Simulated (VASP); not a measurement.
# LaZn (Pm-3m) in VASP: single point with LDA

Aim: the single point of LaZn with LDA.

Program: VASP 6.6.1. These are calculated values, not measurements. Logs are shortened: lines on timing, memory, paths and dates and some standing lists are left out, and cuts for length are marked.

### Step 1. Starting point

The structure is cubic, space group Pm-3m (No. 221). Conventional cell: a = 3.750 Å, b = 3.750 Å, c = 3.750 Å, α = 90.00°, β = 90.00°, γ = 90.00°. Around La (site symmetry m-3m) lie 8 Zn at 3.25 Å. Zn (site symmetry m-3m) is surrounded by 8 La at 3.25 Å.

### Step 2. Single point, LDA

INCAR

```
SYSTEM = LaZn
PREC = Accurate
ENCUT = 520
EDIFF = 1E-6
ISMEAR = -1
SIGMA = 0.05
LREAL = .False.
LASPH = .True.
NELM = 100
ALGO = Normal
ISIF = 2
LWAVE = .False.
LCHARG = .False.
NBANDS = 18
```

KPOINTS

```
regular mesh
0
Gamma
  11 11 11
  0 0 0
```

POSCAR

```
LaZn
1.0
    3.7500000000      0.0000000000      0.0000000000
    0.0000000000      3.7500000000      0.0000000000
    0.0000000000      0.0000000000      3.7500000000
La Zn
1 1
Direct
    0.5000000000      0.5000000000      0.5000000000
    0.0000000000      0.0000000000      0.0000000000
```

Potentials or basis: VASP PAW LDA potentials, release 64 (La, Zn).

Launch:

```bash
$ cat potpaw_LDA.64/La/POTCAR potpaw_LDA.64/Zn/POTCAR > POTCAR
$ mpirun -np 1 vasp_std > vasp.out
```

OUTCAR:

```text
SYSTEM = LaZn
   PREC = Accurate
   ENCUT = 520
   EDIFF = 1E-6
   ISMEAR = -1
   LREAL = .False.
   LASPH = .True.
   NELM = 100
   ISIF = 2

 ion  position               nearest neighbor table
   1  0.500  0.500  0.500-   2 3.25   2 3.25   2 3.25   2 3.25   2 3.25   2 3.25   2 3.25   2 3.25

   2  0.000  0.000  0.000-   1 3.25   1 3.25   1 3.25   1 3.25   1 3.25   1 3.25   1 3.25   1 3.25

  LATTYP: Found a simple cubic cell.
 ALAT       =     3.7500000000

  Lattice vectors:

 A1 = (   3.7500000000,   0.0000000000,   0.0000000000)
 A2 = (   0.0000000000,   3.7500000000,   0.0000000000)
 A3 = (   0.0000000000,   0.0000000000,   3.7500000000)

Analysis of symmetry for initial positions (statically):
=====================================================================
 Subroutine PRICEL returns:
 Original cell was already a primitive cell.

 Routine SETGRP: Setting up the symmetry group for a
 simple cubic supercell.

 Subroutine GETGRP returns: Found 48 space group operations
 (whereof 48 operations were pure point group operations)
 out of a pool of 48 trial point group operations.

The static configuration has the point symmetry O_h .

Analysis of symmetry for dynamics (positions and initial velocities):
=====================================================================
 Subroutine PRICEL returns:
 Original cell was already a primitive cell.

 Routine SETGRP: Setting up the symmetry group for a
 simple cubic supercell.

 Subroutine GETGRP returns: Found 48 space group operations
 (whereof 48 operations were pure point group operations)
 out of a pool of 48 trial point group operations.

The dynamic configuration has the point symmetry O_h .

 Subroutine INISYM returns: Found 48 space group operations
 (whereof 48 operations are pure point group operations),
 and found     1 'primitive' translations

----------------------------------------------------------------------------------------

                                     Primitive cell

  volume of cell :      52.7344

  direct lattice vectors                    reciprocal lattice vectors
     3.750000000  0.000000000  0.000000000     0.266666667  0.000000000  0.000000000
     0.000000000  3.750000000  0.000000000     0.000000000  0.266666667  0.000000000
     0.000000000  0.000000000  3.750000000     0.000000000  0.000000000  0.266666667

  length of vectors
     3.750000000  3.750000000  3.750000000     0.266666667  0.266666667  0.266666667

  position of ions in fractional coordinates (direct lattice)
     0.500000000  0.500000000  0.500000000
     0.000000000  0.000000000  0.000000000

  ion indices of the primitive-cell ions
   primitive index   ion index
                 1           1
                 2           2

----------------------------------------------------------------------------------------

 KPOINTS: regular mesh

Automatic generation of k-mesh.
 Grid dimensions read from file:
 generate k-points for:   11   11   11

 Generating k-lattice:

  Cartesian coordinates                     Fractional coordinates (reciprocal lattice)
     0.024242424  0.000000000  0.000000000     0.090909091  0.000000000  0.000000000
     0.000000000  0.024242424  0.000000000     0.000000000  0.090909091  0.000000000
     0.000000000  0.000000000  0.024242424     0.000000000  0.000000000  0.090909091

  Length of vectors
     0.024242424  0.024242424  0.024242424

  Shift w.r.t. Gamma in fractional coordinates (k-lattice)
     0.000000000  0.000000000  0.000000000

 Subroutine IBZKPT returns following result:
 ===========================================

 Found     56 irreducible k-points:

 Following reciprocal coordinates:
            Coordinates               Weight
  0.000000  0.000000  0.000000      1.000000
  0.090909  0.000000  0.000000      6.000000
  0.181818  0.000000  0.000000      6.000000
  0.272727  0.000000  0.000000      6.000000
  0.363636  0.000000  0.000000      6.000000
  0.454545  0.000000  0.000000      6.000000
[... 16 lines left out ...]
  0.181818  0.090909  0.090909     24.000000
  0.272727  0.090909  0.090909     24.000000
 [... further k-points ...]
   k-points           NKPTS =     56   k-points in BZ     NKDIM =     56   number of bands    NBANDS=     18
   number of dos      NEDOS =    301   number of ions     NIONS =      2
   total plane-waves  NPLWV =  21952
   dimension x,y,z NGX =    28 NGY =   28 NGZ =   28
   dimension x,y,z NGXF=    56 NGYF=   56 NGZF=   56
   ions per type =               1   1
   NGX,Y,Z   is equivalent  to a cutoff of  12.41, 12.41, 12.41 a.u.
   NGXF,Y,Z  is equivalent  to a cutoff of  24.83, 24.83, 24.83 a.u.
 SYSTEM =  LaZn
   PREC   = accura    normal or accurate (medium, high low for compatibility)
   ISTART =      0    job   : 0-new  1-cont  2-samecut
   ICHARG =      2    charge: 1-file 2-atom 10-const
   ISPIN  =      1    spin polarized calculation?
   LNONCOLLINEAR =      F non collinear calculations
   LSORBIT =      F    spin-orbit coupling
   LASPH  =      T    aspherical Exc in radial PAW
   ENCUT  =  520.0 eV  38.22 Ry    6.18 a.u.   6.97  6.97  6.97*2*pi/ulx,y,z
   NELM   =    100;   NELMIN=  2; NELMDL= -5     # of ELM steps
   EDIFF  = 0.1E-05   stopping-criterion for ELM
   LREAL  =      F    real-space projection
   EDIFFG = 0.1E-04   stopping-criterion for IOM
   NSW    =      0    number of steps for IOM
   IBRION =     -1    ionic relax: 0-MD 1-quasi-New 2-CG
   NFREE  =      0    steps in history (QN), initial steepest desc. (CG)
   ISIF   =      2    stress and relaxation
   ISYM   =      2    0-nonsym 1-usesym 2-fastsym
   POTIM  = 0.5000    time-step for ionic-motion
   TEBEG  =    0.0;   TEEND  =   0.0 temperature during run
   PSTRESS=    0.0 pullay stress
   NELECT =      23.0000    total number of electrons
   NUPDOWN=      -1.0000    fix difference up-down
   EMIN   =  10.00;   EMAX   =-10.00  energy-range for DOS
   EFERMI =   0.00;   METHOD = LEGACY
   ISMEAR =    -1;   SIGMA  =   0.05  broadening in eV -4-tet -1-fermi 0-gaus
   EFERMI_NEDOS =   21; number of points for ismear=-14 and -15
   IALGO  =     38    algorithm
   IMIX   =      4    mixing-type and parameters
     AMIX     =   0.40;   BMIX     =  1.00
     AMIX_MAG =   1.60;   BMIX_MAG =  1.00
  volume/ion in A,a.u.               =      26.37       177.93
  Fermi-wavevector in a.u.,A,eV,Ry     =   1.241517  2.346128 20.971553  1.541366
  Thomas-Fermi vector in A             =   2.375912
   LORBIT       =      0    0 simple, 1 ext, 2 COOP (PROOUT), +10 PAW based schemes
   GGA     = CA    functional components
   LHFCALC =     F    Hartree Fock is set to
   AEXX    =    0.0000 exact exchange contribution
   IVDW    =     0    specifies the selected vdW correction
   LEPSILON=     F    determine dielectric tensor
   LRPA    =     F    only Hartree local field effects (RPA)
 non-spin polarized calculation
  energy-cutoff  :      520.00
  volume of cell :       52.73
 maximum number of plane-waves:      1434
 NGX is ok and might be reduce to    28
   NGX = 13   NGY = 13   NGZ = 13

 number of electron      23.0000032 magnetization

 Free energy of the ion-electron system (eV)
  ---------------------------------------------------
  ext. energy  EPLUGINS =         0.00000000
  ---------------------------------------------------
  free energy    TOTEN  =        -7.94880468 eV

  energy without entropy =       -7.93290255  energy(sigma->0) =       -7.94085362

 E-fermi :   6.0514     XC(G=0): -10.3740

 val. band max:        6.0452736574   @ k =   0.2727   0.1818   0.1818
 cond. band min:       6.1192876847   @ k =   0.3636   0.0909   0.0000
 fundamental gap:      0.0740140273
 Fermi energy:         6.0513869481

 k-point     1 :       0.0000    0.0000    0.0000
  band No.  band energies     occupation
      1     -26.6596      2.00000
      2     -10.0477      2.00000
      3     -10.0477      2.00000
      4     -10.0477      2.00000
      5      -1.0933      2.00000
      6      -1.0933      2.00000
[... 10 lines left out ...]
     17       7.7553      0.00000
     18       7.7558      0.00000

 k-point     2 :       0.0909    0.0000    0.0000
  band No.  band energies     occupation
      1     -26.6542      2.00000
      2     -10.1218      2.00000
      3     -10.0418      2.00000
      4     -10.0418      2.00000
      5      -1.0897      2.00000
      6      -1.0786      2.00000
[... 10 lines left out ...]
     17       7.7607      0.00000
     18       7.7642      0.00000

 k-point     3 :       0.1818    0.0000    0.0000
  band No.  band energies     occupation
      1     -26.6395      2.00000
      2     -10.3136      2.00000
      3     -10.0257      2.00000
      4     -10.0257      2.00000
      5      -1.0801      2.00000
      6      -1.0400      2.00000
[... 10 lines left out ...]
     17       7.7759      0.00000
     18       7.7764      0.00000

 k-point     4 :       0.2727    0.0000    0.0000
  band No.  band energies     occupation
      1     -26.6202      2.00000
      2     -10.5512      2.00000
      3     -10.0045      2.00000
      4     -10.0045      2.00000
      5      -1.0675      2.00000
      6      -0.9912      2.00000
[... 375 lines left out ...]
      4     -10.1007      2.00000
      5      -1.0671      2.00000
      6      -1.0671      2.00000
[... 10 lines left out ...]
     17       7.7683      0.00000
     18       7.7784      0.00000

 k-point    23 :       0.1818    0.0909    0.0909
  band No.  band energies     occupation
      1     -26.6288      2.00000
      2     -10.2988      2.00000
      3     -10.0957      2.00000
      4     -10.0839      2.00000
      5      -1.0600      2.00000
      6      -1.0305      2.00000
[... 10 lines left out ...]
     17       7.7959      0.00000
     18       7.8751      0.00000

 k-point    24 :       0.2727    0.0909    0.0909
  band No.  band energies     occupation
      1     -26.6096      2.00000
      2     -10.5320      2.00000
      3     -10.0716      2.00000
      4     -10.0617      2.00000
      5      -1.0506      2.00000
      6      -0.9873      2.00000
[... 10 lines left out ...]
     17       7.8117      0.00000
     18       7.8317      0.00000

 [... further k-points ...]

------------------------ aborting loop because EDIFF is reached ----------------------------------------

  FORCE on cell =-STRESS in cart. coord.  units (eV):
  Direction    XX          YY          ZZ          XY          YZ          ZX
  --------------------------------------------------------------------------------------
  -------------------------------------------------------------------------------------
  Total       -1.3758325     -1.3758325     -1.3758325      0.0000000      0.0000000      0.0000000
  in kB      -41.8005844    -41.8005844    -41.8005844      0.0000000      0.0000000      0.0000000
  external PRESSURE =     -41.8005844 kB  Pullay stress =       0.0000000 kB

 VOLUME and BASIS-vectors are now :
 -----------------------------------------------------------------------------
  energy-cutoff  :      520.00
  volume of cell :       52.73
      direct lattice vectors                 reciprocal lattice vectors
     3.750000000  0.000000000  0.000000000     0.266666667  0.000000000  0.000000000
     0.000000000  3.750000000  0.000000000     0.000000000  0.266666667  0.000000000
     0.000000000  0.000000000  3.750000000     0.000000000  0.000000000  0.266666667

 POSITION                                       TOTAL-FORCE (eV/Angst)
 -----------------------------------------------------------------------------------
      1.87500      1.87500      1.87500         0.000000      0.000000      0.000000
      0.00000      0.00000      0.00000         0.000000      0.000000      0.000000
 -----------------------------------------------------------------------------------
    total drift:                               -0.000000      0.000000      0.000000

  FREE ENERGIE OF THE ION-ELECTRON SYSTEM (eV)
  ---------------------------------------------------
  free  energy   TOTEN  =        -7.9488046830 eV

  energy  without entropy=       -7.9329025527  energy(sigma->0) =       -7.94085362
```

Wall time 17 s (1 thread of Intel Xeon 6975P-C (Granite Rapids), shared host); peak memory 0.19 GiB.

What came out:

```
Free energy            : -7.9488 eV
Pressure               : -4.2 GPa
Band gap on the k mesh : none (metal or under the smearing width)
```
